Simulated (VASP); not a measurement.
# ZnCu2SiTe4 (I-42m) in VASP: reference runs, part 2 of 2

VASP 6.6.1. Earlier steps stand in the parts before.

### 3 Single point, PBE (atoms moved at random, drawn with an rms of 0.05 Å)

Input file INCAR:

```
PREC = Accurate
ENCUT = 520
EDIFF = 1E-7
ISMEAR = -1
SIGMA = 0.05
LREAL = False
LASPH = True
NELM = 80
ALGO = Normal
ISIF = 2
LWAVE = False
LCHARG = False
GGA = PE
NBANDS = 41
```

Input file KPOINTS:

```
regular mesh
0
Gamma
  6 6 6
```

Input file POSCAR:

```
ZnCu2SiTe4
1.0
   -2.9885439100      2.9885439100      5.9464164200
    2.9885439100     -2.9885439100      5.9464164200
    2.9885439100      2.9885439100     -5.9464164200
Te Zn Cu Si
4 1 2 1
Direct
    0.1211470000      0.1259120000      0.5102930000
    0.6053870000      0.6063440000      0.4710010000
    0.8753560000      0.3970060000      0.0023420000
    0.3880830000      0.8721550000      0.0029040000
   -0.0093370000      0.0034220000     -0.0084190000
    0.2525730000      0.7596990000      0.5081610000
    0.7449050000      0.2496960000      0.4988350000
    0.4987770000      0.4845490000     -0.0075290000
```

Potentials or basis: VASP PAW PBE potentials, release 64 (Te, Zn, Cu, Si).

Command:

```sh
$ cat potpaw_PBE.64/Te/POTCAR potpaw_PBE.64/Zn/POTCAR potpaw_PBE.64/Cu/POTCAR potpaw_PBE.64/Si/POTCAR > POTCAR
$ mpirun -np 1 vasp_std > vasp.out
```

OUTCAR:

```text
PREC = Accurate
   ENCUT = 520
   EDIFF = 1E-7
   ISMEAR = -1
   LREAL = False
   LASPH = True
   NELM = 80
   ISIF = 2
   GGA = PE

 ion  position               nearest neighbor table
   1  0.121  0.126  0.510-   6 2.52   8 2.54   7 2.55   5 2.70
   2  0.605  0.606  0.471-   8 2.51   7 2.56   6 2.57   5 2.70
   3  0.875  0.397  0.002-   7 2.52   6 2.55   8 2.57   5 2.68
   4  0.388  0.872  0.003-   7 2.53   6 2.56   8 2.64   5 2.70
   5  0.991  0.003  0.992-   3 2.68   2 2.70   4 2.70   1 2.70
   6  0.253  0.760  0.508-   1 2.52   3 2.55   4 2.56   2 2.57
   7  0.745  0.250  0.499-   3 2.52   4 2.53   1 2.55   2 2.56
   8  0.499  0.485  0.992-   2 2.51   1 2.54   3 2.57   4 2.64

  LATTYP: Found a body centered tetragonal cell.
 ALAT       =     5.9770878200
 C/A-ratio  =     1.9897370087

  Lattice vectors:

 A1 = (  -2.9885439100,   2.9885439100,   5.9464164200)
 A2 = (   2.9885439100,  -2.9885439100,   5.9464164200)
 A3 = (   2.9885439100,   2.9885439100,  -5.9464164200)

Analysis of symmetry for initial positions (statically):
=====================================================================
 Subroutine PRICEL returns:
 Original cell was already a primitive cell.

 Routine SETGRP: Setting up the symmetry group for a
 body centered tetragonal supercell.

 Subroutine GETGRP returns: Found  1 space group operations
 (whereof  1 operations were pure point group operations)
 out of a pool of 16 trial point group operations.

The static configuration has the point symmetry C_1 .

Analysis of symmetry for dynamics (positions and initial velocities):
=====================================================================
 Subroutine PRICEL returns:
 Original cell was already a primitive cell.

 Routine SETGRP: Setting up the symmetry group for a
 body centered tetragonal supercell.

 Subroutine GETGRP returns: Found  1 space group operations
 (whereof  1 operations were pure point group operations)
 out of a pool of 16 trial point group operations.

The dynamic configuration has the point symmetry C_1 .

 Subroutine INISYM returns: Found  1 space group operations
 (whereof  1 operations are pure point group operations),
 and found     1 'primitive' translations

----------------------------------------------------------------------------------------

                                     Primitive cell

  volume of cell :     212.4392

  direct lattice vectors                    reciprocal lattice vectors
    -2.988543910  2.988543910  5.946416420     0.000000000  0.167305556  0.084084256
     2.988543910 -2.988543910  5.946416420     0.167305556  0.000000000  0.084084256
     2.988543910  2.988543910 -5.946416420     0.167305556  0.167305556  0.000000000

  length of vectors
     7.295386052  7.295386052  7.295386052     0.187246658  0.187246658  0.236605786

  position of ions in fractional coordinates (direct lattice)
     0.121147000  0.125912000  0.510293000
     0.605387000  0.606344000  0.471001000
     0.875356000  0.397006000  0.002342000
     0.388083000  0.872155000  0.002904000
     0.990663000  0.003422000  0.991581000
     0.252573000  0.759699000  0.508161000
     0.744905000  0.249696000  0.498835000
     0.498777000  0.484549000  0.992471000

  ion indices of the primitive-cell ions
   primitive index   ion index
                 1           1
                 2           2
                 3           3
                 4           4
[... 57 lines left out ...]
 [... further k-points ...]
   k-points           NKPTS =    112   k-points in BZ     NKDIM =    112   number of bands    NBANDS=     41
   number of dos      NEDOS =    301   number of ions     NIONS =      8
   total plane-waves  NPLWV = 157464
   dimension x,y,z NGX =    54 NGY =   54 NGZ =   54
   dimension x,y,z NGXF=   108 NGYF=  108 NGZF=  108
   ions per type =               4   1   2   1
   NGX,Y,Z   is equivalent  to a cutoff of  12.31, 12.31, 12.31 a.u.
   NGXF,Y,Z  is equivalent  to a cutoff of  24.61, 24.61, 24.61 a.u.
 SYSTEM =  unknown system
   PREC   = accura    normal or accurate (medium, high low for compatibility)
   ISTART =      0    job   : 0-new  1-cont  2-samecut
   ICHARG =      2    charge: 1-file 2-atom 10-const
   ISPIN  =      1    spin polarized calculation?
   LNONCOLLINEAR =      F non collinear calculations
   LSORBIT =      F    spin-orbit coupling
   LASPH  =      T    aspherical Exc in radial PAW
   ENCUT  =  520.0 eV  38.22 Ry    6.18 a.u.  13.56 13.56 13.56*2*pi/ulx,y,z
   NELM   =     80;   NELMIN=  2; NELMDL= -5     # of ELM steps
   EDIFF  = 0.1E-06   stopping-criterion for ELM
   LREAL  =      F    real-space projection
   EDIFFG = 0.1E-05   stopping-criterion for IOM
   NSW    =      0    number of steps for IOM
   IBRION =     -1    ionic relax: 0-MD 1-quasi-New 2-CG
   NFREE  =      0    steps in history (QN), initial steepest desc. (CG)
   ISIF   =      2    stress and relaxation
   ISYM   =      2    0-nonsym 1-usesym 2-fastsym
   POTIM  = 0.5000    time-step for ionic-motion
   TEBEG  =    0.0;   TEEND  =   0.0 temperature during run
   PSTRESS=    0.0 pullay stress
   NELECT =      62.0000    total number of electrons
   NUPDOWN=      -1.0000    fix difference up-down
   EMIN   =  10.00;   EMAX   =-10.00  energy-range for DOS
   EFERMI =   0.00;   METHOD = LEGACY
   ISMEAR =    -1;   SIGMA  =   0.05  broadening in eV -4-tet -1-fermi 0-gaus
   EFERMI_NEDOS =   21; number of points for ismear=-14 and -15
   IALGO  =     38    algorithm
   IMIX   =      4    mixing-type and parameters
     AMIX     =   0.40;   BMIX     =  1.00
     AMIX_MAG =   1.60;   BMIX_MAG =  1.00
  volume/ion in A,a.u.               =      26.55       179.20
  Fermi-wavevector in a.u.,A,eV,Ry     =   1.085910  2.052072 16.043999  1.179201
  Thomas-Fermi vector in A             =   2.222035
   LORBIT       =      0    0 simple, 1 ext, 2 COOP (PROOUT), +10 PAW based schemes
   GGA     = PE    functional components
   LHFCALC =     F    Hartree Fock is set to
   AEXX    =    0.0000 exact exchange contribution
   IVDW    =     0    specifies the selected vdW correction
   LEPSILON=     F    determine dielectric tensor
   LRPA    =     F    only Hartree local field effects (RPA)
 non-spin polarized calculation
  energy-cutoff  :      520.00
  volume of cell :      212.44
 maximum number of plane-waves:      5751
   NGX = 27   NGY = 27   NGZ = 27

 number of electron      61.9999999 magnetization

 Free energy of the ion-electron system (eV)
  ---------------------------------------------------
  ext. energy  EPLUGINS =         0.00000000
  ---------------------------------------------------
  free energy    TOTEN  =       -27.90231771 eV

  energy without entropy =      -27.90155531  energy(sigma->0) =      -27.90193651

 E-fermi :   5.2691     XC(G=0):  -9.2009

 val. band max:        5.1489006745   @ k =   0.0000   0.0000   0.0000
 cond. band min:       5.3737398064   @ k =   0.0000   0.0000   0.5000
 fundamental gap:      0.2248391319
 Fermi energy:         5.2691467413

 k-point     1 :       0.0000    0.0000    0.0000
  band No.  band energies     occupation
      1      -7.8576      2.00000
      2      -6.2465      2.00000
      3      -6.2417      2.00000
      4      -6.0802      2.00000
      5      -3.0100      2.00000
      6      -2.1996      2.00000
[... 1045 lines left out ...]
     40      10.0224      0.00000
     41      10.2272      0.00000

 [... further k-points ...]

------------------------ aborting loop because EDIFF is reached ----------------------------------------

  FORCE on cell =-STRESS in cart. coord.  units (eV):
  Direction    XX          YY          ZZ          XY          YZ          ZX
  --------------------------------------------------------------------------------------
  -------------------------------------------------------------------------------------
  Total        2.5630348      2.5444226      2.1809168      0.7283417     -0.0843406     -0.2255859
  in kB       19.3299395     19.1895698     16.4480753      5.4930201     -0.6360814     -1.7013273
  external PRESSURE =      18.3225282 kB  Pullay stress =       0.0000000 kB

 VOLUME and BASIS-vectors are now :
 -----------------------------------------------------------------------------
  energy-cutoff  :      520.00
  volume of cell :      212.44
      direct lattice vectors                 reciprocal lattice vectors
    -2.988543910  2.988543910  5.946416420     0.000000000  0.167305556  0.084084256
     2.988543910 -2.988543910  5.946416420     0.167305556  0.000000000  0.084084256
     2.988543910  2.988543910 -5.946416420     0.167305556  0.167305556  0.000000000

 POSITION                                       TOTAL-FORCE (eV/Angst)
 -----------------------------------------------------------------------------------
      1.53927      1.51079     -1.56530        -0.090311     -0.168761      0.088565
      1.41047      1.40475      4.40469         0.297845      0.271715     -0.202559
     -1.42257      1.43657      7.55207        -0.018138      0.092149     -0.331182
      1.45535     -1.43799      7.47663        -0.241068      0.016261     -0.260253
      0.01297      5.91380      0.01489        -0.074063      0.097681      0.066463
      3.03423      0.00309      2.99765        -0.059712      0.112510     -0.096289
      0.01084      2.97074      2.94803        -0.033998     -0.037541      0.076291
      2.92352      3.00856     -0.05438         0.219444     -0.384014      0.658965
 -----------------------------------------------------------------------------------
    total drift:                               -0.000447      0.000577     -0.001182

  FREE ENERGIE OF THE ION-ELECTRON SYSTEM (eV)
  ---------------------------------------------------
  free  energy   TOTEN  =       -27.9023177086 eV

  energy  without entropy=      -27.9015553066  energy(sigma->0) =      -27.90193651
```

Run time: 33 min. Hardware: 1 thread of AMD EPYC 7R13 (Zen 3), shared host; peak memory 1.1 GiB.

What came out:

| Property | Result |
| --- | --- |
| Free energy | -27.9023 eV |
| Pressure | 1.8 GPa |
| Largest force | 0.794 eV/Å |
| Band gap on the k mesh | 0.22 eV, indirect (least direct gap 0.28 eV) |

Forces in eV/Å, atoms in the order of the input:
```
Te  -0.090 -0.169  0.089
Te   0.298  0.272 -0.203
Te  -0.018  0.092 -0.331
Te  -0.241  0.016 -0.260
Zn  -0.074  0.098  0.066
Cu  -0.060  0.113 -0.096
Cu  -0.034 -0.038  0.076
Si   0.219 -0.384  0.659
```

Levels at points of the mesh, in eV from the valence-band top:
```tsv
k point	band 29	band 30	band 31	band 32	band 33	band 34
(0.00, 0.00, 0.00)	-0.11	-0.04	0.00	0.28	1.21	2.18
(0.50, 0.00, 0.00)	-1.43	-1.09	-0.99	1.62	2.14	2.48
(0.00, 0.50, 0.00)	-1.44	-1.19	-0.93	1.57	2.20	2.58
(0.00, 0.50, 0.50)	-1.48	-1.15	-0.97	1.57	2.20	2.57
(0.50, 0.00, 0.50)	-1.44	-1.10	-0.95	1.58	2.15	2.50
(0.50, 0.50, 0.00)	-0.64	-0.54	-0.44	0.26	1.43	1.98
(0.00, 0.00, 0.50)	-0.66	-0.52	-0.42	0.22	1.46	1.80
(0.50, 0.50, 0.50)	-1.66	-1.08	-0.97	0.86	1.33	1.56
```

Caveat: spin-orbit coupling is left out, which moves the levels of the heavy elements.
